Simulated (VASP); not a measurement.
# CaPd in VASP: single point with PBEsol

Aim: the single point of CaPd with PBEsol.

Program: VASP 6.6.1. These are calculated values, not measurements. Logs are shortened: lines on timing, memory, paths and dates and some standing lists are left out, and cuts for length are marked.

## 1. The cell of the first run

The cell holds a slab with vacuum, 8 atoms: a = 4.958 Å, b = 3.506 Å, c = 21.437 Å, α = 90.00°, β = 90.00°, γ = 90.00°.

## 2. Single point, PBEsol

Input file INCAR:

```
PREC     = Accurate       # precision mode
ENCUT    = 400            # plane-wave cutoff, eV
EDIFF    = 1E-6           # SCF threshold, eV
ISMEAR   = 1              # smearing method
SIGMA    = 0.1            # smearing width, eV
LREAL    = F              # projectors in reciprocal space
LASPH    = T              # aspherical terms in the spheres
NELM     = 120            # most SCF steps
ALGO     = Normal         # electronic algorithm
ISIF     = 2              # what is computed and relaxed
LWAVE    = F              # write WAVECAR
LCHARG   = F              # write CHGCAR
LDIPOL   = T            
IDIPOL   = 3            
DIPOL    = 0.5 0.5 0.500
GGA      = PS             # functional
NBANDS   = 50             # bands
GGA_COMPAT= F            
NELMDL   = -8
```

Input file KPOINTS:

```
Automatic mesh
0
Gamma
  4 5 1
```

Input file POSCAR:

```
CaPd
1.0
    4.9577879512      0.0000000000      0.0000000000
    0.0000000000      3.5056854800      0.0000000000
    0.0000000000      0.0000000000     21.4366819268
Ca Pd
4 4
Direct
    0.0000000000      0.0000000000      0.3265430734
    0.5000000000      0.0000000000      0.4421810245
    0.0000000000      0.0000000000      0.5578189755
    0.5000000000      0.0000000000      0.6734569266
    0.5000000000      0.5000000000      0.3265430734
    0.0000000000      0.5000000000      0.4421810245
    0.5000000000      0.5000000000      0.5578189755
    0.0000000000      0.5000000000      0.6734569266
```

Potentials or basis: VASP PAW PBE potentials, release 64 (Ca_sv, Pd).

On the command line:

```
$ cat potpaw_PBE.64/Ca_sv/POTCAR potpaw_PBE.64/Pd/POTCAR > POTCAR
$ mpirun -np 1 vasp_std > vasp.out
```

OUTCAR:

```text
PREC = Accurate
   ENCUT = 400
   EDIFF = 1E-6
   ISMEAR = 1
   LREAL = F
   LASPH = T
   NELM = 120
   ISIF = 2
   GGA = PS
   NELMDL = -8

 ion  position               nearest neighbor table
   1  0.000  0.000  0.327-   5 3.04   5 3.04   5 3.04   5 3.04   6 3.04   6 3.04
   2  0.500  0.000  0.442-   7 3.04   7 3.04   6 3.04   6 3.04   6 3.04   6 3.04   5 3.04   5 3.04

   3  0.000  0.000  0.558-   6 3.04   6 3.04   7 3.04   7 3.04   7 3.04   7 3.04   8 3.04   8 3.04

   4  0.500  0.000  0.673-   8 3.04   8 3.04   8 3.04   8 3.04   7 3.04   7 3.04
   5  0.500  0.500  0.327-   1 3.04   1 3.04   1 3.04   1 3.04   2 3.04   2 3.04
   6  0.000  0.500  0.442-   3 3.04   3 3.04   2 3.04   2 3.04   2 3.04   2 3.04   1 3.04   1 3.04

   7  0.500  0.500  0.558-   2 3.04   2 3.04   3 3.04   3 3.04   3 3.04   3 3.04   4 3.04   4 3.04

   8  0.000  0.500  0.673-   4 3.04   4 3.04   4 3.04   4 3.04   3 3.04   3 3.04

  LATTYP: Found a simple orthorhombic cell.
 ALAT       =     3.5056854800
 B/A-ratio  =     1.4142135624
 C/A-ratio  =     6.1148331900

  Lattice vectors:

 A1 = (   0.0000000000,  -3.5056854800,   0.0000000000)
 A2 = (   4.9577879512,   0.0000000000,   0.0000000000)
 A3 = (   0.0000000000,   0.0000000000,  21.4366819268)

Analysis of symmetry for initial positions (statically):
=====================================================================
 Subroutine PRICEL returns:
 Original cell was already a primitive cell.

 Routine SETGRP: Setting up the symmetry group for a
 simple orthorhombic supercell.

 Subroutine GETGRP returns: Found  8 space group operations
 (whereof  4 operations were pure point group operations)
 out of a pool of  8 trial point group operations.

The static configuration has the point symmetry C_2v.
 The point group associated with its full space group is D_2h.

Analysis of symmetry for dynamics (positions and initial velocities):
=====================================================================
 Subroutine PRICEL returns:
 Original cell was already a primitive cell.

 Routine SETGRP: Setting up the symmetry group for a
 simple orthorhombic supercell.

 Subroutine GETGRP returns: Found  8 space group operations
 (whereof  4 operations were pure point group operations)
 out of a pool of  8 trial point group operations.

The dynamic configuration has the point symmetry C_2v.
[... 103 lines left out ...]
   ISYM   =      2    0-nonsym 1-usesym 2-fastsym
   POTIM  = 0.5000    time-step for ionic-motion
   TEBEG  =    0.0;   TEEND  =   0.0 temperature during run
   PSTRESS=    0.0 pullay stress
   NELECT =      80.0000    total number of electrons
   NUPDOWN=      -1.0000    fix difference up-down
   EMIN   =  10.00;   EMAX   =-10.00  energy-range for DOS
   EFERMI =   0.00;   METHOD = LEGACY
   ISMEAR =     1;   SIGMA  =   0.10  broadening in eV -4-tet -1-fermi 0-gaus
   EFERMI_NEDOS =   21; number of points for ismear=-14 and -15
   IALGO  =     38    algorithm
   IMIX   =      4    mixing-type and parameters
     AMIX     =   0.40;   BMIX     =  1.00
     AMIX_MAG =   1.60;   BMIX_MAG =  1.00
  volume/ion in A,a.u.               =      46.57       314.29
  Fermi-wavevector in a.u.,A,eV,Ry     =   0.980314  1.852525 13.075418  0.961016
  Thomas-Fermi vector in A             =   2.111235
   LORBIT       =      0    0 simple, 1 ext, 2 COOP (PROOUT), +10 PAW based schemes
   GGA     = PS    functional components
   LHFCALC =     F    Hartree Fock is set to
   AEXX    =    0.0000 exact exchange contribution
   IVDW    =     0    specifies the selected vdW correction
   LEPSILON=     F    determine dielectric tensor
   LRPA    =     F    only Hartree local field effects (RPA)
 non-spin polarized calculation
 Methfessel and Paxton  Order N= 1 SIGMA  =   0.10
  energy-cutoff  :      400.00
  volume of cell :      372.58
 maximum number of plane-waves:      6800
   NGX = 17   NGY = 11   NGZ = 69

 number of electron      80.0000044 magnetization

 dipolmoment           0.000000      0.000000     -0.000000 electrons x Angstroem

 Free energy of the ion-electron system (eV)
  ---------------------------------------------------
  ext. energy  EPLUGINS =         0.00000000
  ---------------------------------------------------
  free energy    TOTEN  =       -35.31249869 eV

  energy without entropy =      -35.31764883  energy(sigma->0) =      -35.31421540

 E-fermi :   0.6339     XC(G=0):  -5.7055

 val. band max:        0.4483131416   @ k =   0.2500   0.4000   0.0000
 cond. band min:       0.7133695474   @ k =   0.5000   0.2000   0.0000
 fundamental gap:      0.2650564057
 Fermi energy:         0.6339110273

 k-point     1 :       0.0000    0.0000    0.0000
  band No.  band energies     occupation
      1     -40.2996      2.00000
      2     -40.2996      2.00000
      3     -39.5059      2.00000
      4     -39.4849      2.00000
      5     -21.4783      2.00000
      6     -21.4779      2.00000
[... 466 lines left out ...]
     49       3.4657      0.00000
     50       3.4657      0.00000

------------------------ aborting loop because EDIFF is reached ----------------------------------------

 vacuum level on the upper side and lower side of the slab       (xc-potential included)        -0.192        -0.192

  FORCE on cell =-STRESS in cart. coord.  units (eV):
  Direction    XX          YY          ZZ          XY          YZ          ZX
  --------------------------------------------------------------------------------------
  -------------------------------------------------------------------------------------
  Total       -5.7105933     -3.6060945     -3.1800726      0.0000000      0.0000000      0.0000000
  in kB      -24.5568891    -15.5070512    -13.6750573      0.0000000      0.0000000      0.0000000
  external PRESSURE =     -17.9129992 kB  Pullay stress =       0.0000000 kB

 VOLUME and BASIS-vectors are now :
 -----------------------------------------------------------------------------
  energy-cutoff  :      400.00
  volume of cell :      372.58
      direct lattice vectors                 reciprocal lattice vectors
     4.957787951  0.000000000  0.000000000     0.201702858  0.000000000  0.000000000
     0.000000000  3.505685480  0.000000000     0.000000000  0.285250918  0.000000000
     0.000000000  0.000000000 21.436681927     0.000000000  0.000000000  0.046649010

 POSITION                                       TOTAL-FORCE (eV/Angst)
 -----------------------------------------------------------------------------------
      0.00000      0.00000      7.00000         0.000000      0.000000     -0.073427
      2.47889      0.00000      9.47889         0.000000      0.000000     -0.234097
      0.00000      0.00000     11.95779         0.000000      0.000000      0.234097
      2.47889      0.00000     14.43668         0.000000      0.000000      0.073427
      2.47889      1.75284      7.00000         0.000000      0.000000      0.599199
      0.00000      1.75284      9.47889         0.000000      0.000000     -0.153236
      2.47889      1.75284     11.95779         0.000000      0.000000      0.153236
      0.00000      1.75284     14.43668         0.000000      0.000000     -0.599199
 -----------------------------------------------------------------------------------
    total drift:                                0.000000      0.000000      0.000000

  FREE ENERGIE OF THE ION-ELECTRON SYSTEM (eV)
  ---------------------------------------------------
  free  energy   TOTEN  =       -35.3124986891 eV

  energy  without entropy=      -35.3176488342  energy(sigma->0) =      -35.31421540

 vacuum level on the upper side and lower side of the slab         3.964         3.964
```

OSZICAR:

```text
N       E                     dE             d eps       ncg     rms          rms(c)
DAV:   1     0.559233637488E+03    0.55923E+03   -0.34062E+04  1076   0.116E+03
DAV:   2     0.457200653759E+01   -0.55466E+03   -0.53055E+03   998   0.336E+02
DAV:   3    -0.340020080234E+02   -0.38574E+02   -0.37637E+02  1432   0.657E+01
DAV:   4    -0.376476154060E+02   -0.36456E+01   -0.36218E+01  1592   0.186E+01
[... 16 lines left out ...]
DAV:  21    -0.353123934610E+02   -0.27881E-03   -0.34254E-05   896   0.121E-02    0.529E-03
DAV:  22    -0.353124639928E+02   -0.70532E-04   -0.63397E-06   912   0.911E-03    0.152E-03
DAV:  23    -0.353124930461E+02   -0.29053E-04   -0.15635E-06   658   0.302E-03    0.692E-04
DAV:  24    -0.353124981475E+02   -0.51014E-05   -0.42466E-07   686   0.178E-03    0.329E-04
DAV:  25    -0.353124986891E+02   -0.54168E-06   -0.61604E-08   616   0.801E-04
   1 F= -.35312499E+02 E0= -.35314215E+02  d E =0.515015E-02
```

stdout:

```text
POSCAR found type information on POSCAR CaPd
 POSCAR found :  2 types and       8 ions
 scaLAPACK will be used
 -----------------------------------------------------------------------------
|                                                                             |
|                                                                             |
|     You enforced a specific xc type in the INCAR file but a different       |
|     I HOPE YOU KNOW WHAT YOU ARE DOING!                                     |
|                                                                             |
 -----------------------------------------------------------------------------

 LDA part: xc-table for (Slater+PW92), standard interpolation
 POSCAR, INCAR and KPOINTS ok, starting setup
 FFT: planning ... GRIDC
 FFT: planning ... GRID_SOFT
 FFT: planning ... GRID
 WAVECAR not read
 entering main loop
```

It took 2.9 min on 1 thread of Intel Xeon Platinum 8259CL at 2.50GHz (Skylake/Cascade Lake), shared host; peak memory 0.36 GiB.

Results:

| Item | Value |
| --- | --- |
| Free energy | -35.3125 eV |
| Largest force | 0.599 eV/Å |
| Band gap on the k mesh | zero (bands 40 and 41 overlap by 0.50 eV) |

Forces on the atoms (eV/Å):
```
Ca   0.000  0.000 -0.073
Ca   0.000  0.000 -0.234
Ca   0.000  0.000  0.234
Ca   0.000  0.000  0.073
Pd   0.000  0.000  0.599
Pd   0.000  0.000 -0.153
Pd   0.000  0.000  0.153
Pd   0.000  0.000 -0.599
```

Levels at points of the mesh, in eV from the Fermi level:
```tsv
k point	band 38	band 39	band 40	band 41	band 42	band 43
(0.00, 0.00, 0.00)	-1.52	-1.49	-0.55	1.08	1.27	1.77
(0.50, 0.00, 0.00)	-1.53	-1.51	-1.51	-0.39	-0.39	1.04
```

Caveat: the PAW data sets were made with another functional, which shifts forces and pressure a little.

The gap in the log of VASP goes by the Fermi energy; the results here count the filled bands.